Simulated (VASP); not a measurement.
# TiPd2 (I4/mmm) in VASP: further runs

Runs on TiPd2. Level: PBEsol. Tasks: single point, electric field gradients.

Everything below comes from runs of VASP 6.6.1. Logs are shortened: lines on timing, memory, paths and dates and some standing lists are left out, and cuts for length are marked.

**1. The cell of the first run**

It takes space group I4/mmm (No. 139, tetragonal). Conventional cell: a = 3.275 Å, b = 3.275 Å, c = 8.776 Å, α = 90.00°, β = 90.00°, γ = 90.00°. Within 3.6 Å of Ti (site symmetry 4/mmm) lie 10 Pd at 2.69 to 3.01 Å and 4 Ti at 3.27 Å. Pd (site symmetry 4mm) has 5 Ti at 2.69 to 3.01 Å and 9 Pd at 2.75 to 3.27 Å within 3.6 Å.

**2. Single point, PBEsol**

Input file POSCAR:

```
TiPd2
1.0
   -1.6373980000      1.6373980000      4.3882330000
    1.6373980000     -1.6373980000      4.3882330000
    1.6373980000      1.6373980000     -4.3882330000
Ti Pd
1 2
Direct
    0.0000000000      0.0000000000      0.0000000000
    0.6568650000      0.6568650000      0.0000000000
    0.3431350000      0.3431350000      0.0000000000
```

Input file INCAR.step1:

```
PREC     = Accurate       # precision mode
ENCUT    = 520            # plane-wave cutoff, eV
EDIFF    = 1E-6           # SCF threshold, eV
ISMEAR   = -1             # smearing method
SIGMA    = 0.03           # smearing width, eV
LREAL    = F              # projectors in reciprocal space
LASPH    = T              # aspherical terms in the spheres
NELM     = 100            # most SCF steps
ALGO     = Normal         # electronic algorithm
ISIF     = 2              # what is computed and relaxed
LWAVE    = F              # write WAVECAR
LCHARG   = T              # write CHGCAR
LMAXMIX  = 4              # l up to which the mixer works
GGA      = PS             # functional
NBANDS   = 23             # bands
```

Input file KPOINTS.step1:

```
Automatic mesh
0
Gamma
  17 17 17
```

Input file INCAR.step2:

```
PREC     = Accurate       # precision mode
ENCUT    = 520            # plane-wave cutoff, eV
EDIFF    = 1E-6           # SCF threshold, eV
ISMEAR   = -5             # smearing method
SIGMA    = 0.03           # smearing width, eV
LREAL    = F              # projectors in reciprocal space
LASPH    = T              # aspherical terms in the spheres
NELM     = 100            # most SCF steps
ALGO     = Normal         # electronic algorithm
ISIF     = 2              # what is computed and relaxed
LWAVE    = F              # write WAVECAR
LCHARG   = F              # write CHGCAR
LMAXMIX  = 4              # l up to which the mixer works
GGA      = PS             # functional
LORBIT   = 11             # projections on sites
NEDOS    = 1001           # points of the DOS
ICHARG   = 11             # starting density
```

Input file KPOINTS.step2:

```
Automatic mesh
0
Gamma
  26 26 26
```

Potentials or basis: VASP PAW PBE potentials, release 64 (Ti_sv, Pd).

On the command line:

```
cat potpaw_PBE.64/Ti_sv/POTCAR potpaw_PBE.64/Pd/POTCAR > POTCAR
cp INCAR.step1 INCAR
cp KPOINTS.step1 KPOINTS
mpirun -np 1 vasp_std > vasp.out
cp INCAR.step2 INCAR
cp KPOINTS.step2 KPOINTS
mpirun -np 1 vasp_std > vasp.out
```

OUTCAR:

```text
PREC = Accurate
   ENCUT = 520
   EDIFF = 1E-6
   ISMEAR = -5
   LREAL = F
   LASPH = T
   NELM = 100
   ISIF = 2
   GGA = PS
   LORBIT = 11
   ICHARG = 11

 ion  position               nearest neighbor table
   1  0.000  0.000  0.000-   2 2.69   2 2.69   2 2.69   3 2.69   2 2.69   3 2.69   3 2.69   3 2.69
                             2 3.01   3 3.01
   2  0.657  0.657  0.000-   1 2.69   1 2.69   1 2.69   1 2.69   3 2.75   3 2.83   3 2.83   3 2.83
                             3 2.83   1 3.01
   3  0.343  0.343  0.000-   1 2.69   1 2.69   1 2.69   1 2.69   2 2.75   2 2.83   2 2.83   2 2.83
                             2 2.83   1 3.01

  LATTYP: Found a body centered tetragonal cell.
 ALAT       =     3.2747960000
 C/A-ratio  =     2.6800038842

  Lattice vectors:

 A1 = (  -1.6373980000,   1.6373980000,   4.3882330000)
 A2 = (   1.6373980000,  -1.6373980000,   4.3882330000)
 A3 = (   1.6373980000,   1.6373980000,  -4.3882330000)

Analysis of symmetry for initial positions (statically):
=====================================================================
 Subroutine PRICEL returns:
 Original cell was already a primitive cell.

 Routine SETGRP: Setting up the symmetry group for a
 body centered tetragonal supercell.

 Subroutine GETGRP returns: Found 16 space group operations
 (whereof 16 operations were pure point group operations)
 out of a pool of 16 trial point group operations.

The static configuration has the point symmetry D_4h.

Analysis of symmetry for dynamics (positions and initial velocities):
=====================================================================
 Subroutine PRICEL returns:
 Original cell was already a primitive cell.

 Routine SETGRP: Setting up the symmetry group for a
 body centered tetragonal supercell.

 Subroutine GETGRP returns: Found 16 space group operations
 (whereof 16 operations were pure point group operations)
 out of a pool of 16 trial point group operations.

The dynamic configuration has the point symmetry D_4h.

 Subroutine INISYM returns: Found 16 space group operations
 (whereof 16 operations are pure point group operations),
 and found     1 'primitive' translations

----------------------------------------------------------------------------------------

                                     Primitive cell

  volume of cell :      47.0607

  direct lattice vectors                    reciprocal lattice vectors
    -1.637398000  1.637398000  4.388233000     0.000000000  0.305362533  0.113941078
     1.637398000 -1.637398000  4.388233000     0.305362533  0.000000000  0.113941078
     1.637398000  1.637398000 -4.388233000     0.305362533  0.305362533  0.000000000

  length of vectors
     4.961726845  4.961726845  4.961726845     0.325927669  0.325927669  0.431847835

  position of ions in fractional coordinates (direct lattice)
     0.000000000  0.000000000  0.000000000
     0.656865000  0.656865000  0.000000000
     0.343135000  0.343135000  0.000000000

  ion indices of the primitive-cell ions
   primitive index   ion index
                 1           1
                 2           2
                 3           3

----------------------------------------------------------------------------------------

 KPOINTS: Automatic mesh

Automatic generation of k-mesh.
 Grid dimensions read from file:
 generate k-points for:   26   26   26

 Generating k-lattice:

  Cartesian coordinates                     Fractional coordinates (reciprocal lattice)
     0.000000000  0.011744713  0.004382349     0.038461538  0.000000000 -0.000000000
     0.011744713  0.000000000  0.004382349     0.000000000  0.038461538 -0.000000000
     0.011744713  0.011744713  0.000000000     0.000000000  0.000000000  0.038461538

  Length of vectors
     0.012535680  0.012535680  0.016609532

  Shift w.r.t. Gamma in fractional coordinates (k-lattice)
     0.000000000  0.000000000  0.000000000

 TETIRR: Found  22252 inequivalent tetrahedra from   105456

 Subroutine IBZKPT returns following result:
 ===========================================

 Found   1330 irreducible k-points:

 Following reciprocal coordinates:
            Coordinates               Weight
  0.000000  0.000000  0.000000      1.000000
  0.038462  0.000000 -0.000000      8.000000
  0.076923  0.000000 -0.000000      8.000000
  0.115385  0.000000  0.000000      8.000000
  0.153846  0.000000 -0.000000      8.000000
  0.192308  0.000000 -0.000000      8.000000
[... 16 lines left out ...]
  0.346154  0.038462  0.000000     16.000000
  0.384615  0.038462  0.000000     16.000000
 [... further k-points ...]
   k-points           NKPTS =   1330   k-points in BZ     NKDIM =   1330   number of bands    NBANDS=     20
   number of dos      NEDOS =   1001   number of ions     NIONS =      3
   total plane-waves  NPLWV =  64000
   dimension x,y,z NGX =    40 NGY =   40 NGZ =   40
   dimension x,y,z NGXF=    80 NGYF=   80 NGZF=   80
   ions per type =               1   2
   NGX,Y,Z   is equivalent  to a cutoff of  13.40, 13.40, 13.40 a.u.
   NGXF,Y,Z  is equivalent  to a cutoff of  26.80, 26.80, 26.80 a.u.
 SYSTEM =  unknown system
   PREC   = accura    normal or accurate (medium, high low for compatibility)
   ISTART =      0    job   : 0-new  1-cont  2-samecut
   ICHARG =     11    charge: 1-file 2-atom 10-const
   ISPIN  =      1    spin polarized calculation?
   LNONCOLLINEAR =      F non collinear calculations
   LSORBIT =      F    spin-orbit coupling
   LASPH  =      T    aspherical Exc in radial PAW
   ENCUT  =  520.0 eV  38.22 Ry    6.18 a.u.   9.23  9.23  9.23*2*pi/ulx,y,z
   NELM   =    100;   NELMIN=  2; NELMDL=  0     # of ELM steps
   EDIFF  = 0.1E-05   stopping-criterion for ELM
   LREAL  =      F    real-space projection
   EDIFFG = 0.1E-04   stopping-criterion for IOM
   NSW    =      0    number of steps for IOM
   IBRION =     -1    ionic relax: 0-MD 1-quasi-New 2-CG
   NFREE  =      0    steps in history (QN), initial steepest desc. (CG)
   ISIF   =      2    stress and relaxation
   ISYM   =      2    0-nonsym 1-usesym 2-fastsym
   POTIM  = 0.5000    time-step for ionic-motion
   TEBEG  =    0.0;   TEEND  =   0.0 temperature during run
   PSTRESS=    0.0 pullay stress
   NELECT =      32.0000    total number of electrons
   NUPDOWN=      -1.0000    fix difference up-down
   EMIN   =  10.00;   EMAX   =-10.00  energy-range for DOS
   EFERMI =   0.00;   METHOD = LEGACY
   ISMEAR =    -5;   SIGMA  =   0.03  broadening in eV -4-tet -1-fermi 0-gaus
   EFERMI_NEDOS =   21; number of points for ismear=-14 and -15
   IALGO  =     38    algorithm
   IMIX   =      4    mixing-type and parameters
     AMIX     =   0.40;   BMIX     =  1.00
     AMIX_MAG =   1.60;   BMIX_MAG =  1.00
  volume/ion in A,a.u.               =      15.69       105.86
  Fermi-wavevector in a.u.,A,eV,Ry     =   1.439590  2.720430 28.196970  2.072419
  Thomas-Fermi vector in A             =   2.558428
   LORBIT       =     11    0 simple, 1 ext, 2 COOP (PROOUT), +10 PAW based schemes
   GGA     = PS    functional components
   LHFCALC =     F    Hartree Fock is set to
   AEXX    =    0.0000 exact exchange contribution
   IVDW    =     0    specifies the selected vdW correction
   LEPSILON=     F    determine dielectric tensor
   LRPA    =     F    only Hartree local field effects (RPA)
 non-spin polarized calculation
 Fermi weights with tetrahedron method with Bloechl corrections
  energy-cutoff  :      520.00
  volume of cell :       47.06
 maximum number of plane-waves:      1287
 NGX is ok and might be reduce to    40

 number of electron      32.0000000 magnetization

 Free energy of the ion-electron system (eV)
  ---------------------------------------------------
  ext. energy  EPLUGINS =         0.00000000
  ---------------------------------------------------
  free energy    TOTEN  =       -22.11146284 eV

  energy without entropy =      -22.11146284  energy(sigma->0) =      -22.11146284

 E-fermi :   9.2586     XC(G=0): -12.7109

 val. band max:        9.2649581328   @ k =  -0.2308   0.2308   0.0769
 cond. band min:       9.2037412710   @ k =  -0.2308   0.3846   0.1538
 fundamental gap:     -0.0612168618
 Fermi energy:         9.2585727053

 k-point     1 :       0.0000    0.0000    0.0000
  band No.  band energies     occupation
      1     -47.8859      2.00000
      2     -24.2069      2.00000
      3     -24.1502      2.00000
      4     -24.1502      2.00000
      5       2.2197      2.00000
      6       5.0693      2.00000
[... 12 lines left out ...]
     19      10.1665      0.00000
     20      11.3521      0.00000

 k-point     2 :       0.0385    0.0000   -0.0000
  band No.  band energies     occupation
      1     -47.8857      2.00000
      2     -24.2067      2.00000
      3     -24.1519      2.00000
      4     -24.1501      2.00000
      5       2.2484      2.00000
      6       5.0666      2.00000
[... 12 lines left out ...]
     19      10.2089      0.00000
     20      11.3600      0.00000

 k-point     3 :       0.0769    0.0000   -0.0000
  band No.  band energies     occupation
      1     -47.8853      2.00000
      2     -24.2061      2.00000
      3     -24.1568      2.00000
      4     -24.1498      2.00000
      5       2.3342      2.00000
      6       5.0561      2.00000
[... 12 lines left out ...]
     19      10.3243      0.00000
     20      11.3817      0.00000

 k-point     4 :       0.1154    0.0000    0.0000
  band No.  band energies     occupation
      1     -47.8847      2.00000
      2     -24.2052      2.00000
      3     -24.1647      2.00000
      4     -24.1493      2.00000
      5       2.4751      2.00000
      6       5.0365      2.00000
[... 429 lines left out ...]
 k-point    23 :       0.3462    0.0385    0.0000
  band No.  band energies     occupation
      1     -47.8781      2.00000
      2     -24.2395      2.00000
      3     -24.1967      2.00000
      4     -24.1461      2.00000
      5       4.1739      2.00000
      6       4.5571      2.00000
[... 12 lines left out ...]
     19      11.2241      0.00000
     20      11.3693      0.00000

 k-point    24 :       0.3846    0.0385    0.0000
  band No.  band energies     occupation
      1     -47.8773      2.00000
      2     -24.2497      2.00000
      3     -24.1955      2.00000
      4     -24.1455      2.00000
      5       4.4335      2.00000
      6       4.4457      2.00000
[... 12 lines left out ...]
     19      11.1805      0.00000
     20      11.3122      0.00000

 [... further k-points ...]
[... 5 lines left out ...]
  --------------------------------------------------------------------------------------
  -------------------------------------------------------------------------------------
  Total       -2.3913179     -2.3913179     -2.6720905      0.0000000      0.0000000      0.0000000
  in kB      -81.4122437    -81.4122437    -90.9711263      0.0000000      0.0000000      0.0000000
  external PRESSURE =     -84.5985379 kB  Pullay stress =       0.0000000 kB

 VOLUME and BASIS-vectors are now :
 -----------------------------------------------------------------------------
  energy-cutoff  :      520.00
  volume of cell :       47.06
      direct lattice vectors                 reciprocal lattice vectors
    -1.637398000  1.637398000  4.388233000     0.000000000  0.305362533  0.113941078
     1.637398000 -1.637398000  4.388233000     0.305362533  0.000000000  0.113941078
     1.637398000  1.637398000 -4.388233000     0.305362533  0.305362533  0.000000000

 POSITION                                       TOTAL-FORCE (eV/Angst)
 -----------------------------------------------------------------------------------
      0.00000      0.00000      0.00000         0.000000      0.000000     -0.000000
      0.00000      0.00000      5.76495        -0.000000     -0.000000     -0.088443
      0.00000      0.00000      3.01151        -0.000000     -0.000000      0.088443
 -----------------------------------------------------------------------------------
    total drift:                               -0.000000     -0.000000      0.000000

  FREE ENERGIE OF THE ION-ELECTRON SYSTEM (eV)
  ---------------------------------------------------
  free  energy   TOTEN  =       -22.1114628376 eV

  energy  without entropy=      -22.1114628376  energy(sigma->0) =      -22.11146284

 total charge

# of ion       s       p       d       tot
------------------------------------------
    1        2.220   6.144   1.770  10.135
    2        0.542   0.471   8.486   9.500
    3        0.542   0.471   8.486   9.500
--------------------------------------------------
tot          3.304   7.086  18.743  29.134
```

Run time: 16 min. Hardware: 1 thread of Intel Xeon 6975P-C (Granite Rapids), shared host; peak memory 1.3 GiB.

What came out:

| Item | Value |
| --- | --- |
| Valence electrons inside the program's atomic spheres | Ti 10.13; Pd 9.50 |

Caveat: the PAW data sets were made with another functional, which shifts forces and pressure a little; tetrahedron occupations give inexact forces and stress in metals.

(Part 1 of 3 ends here.)
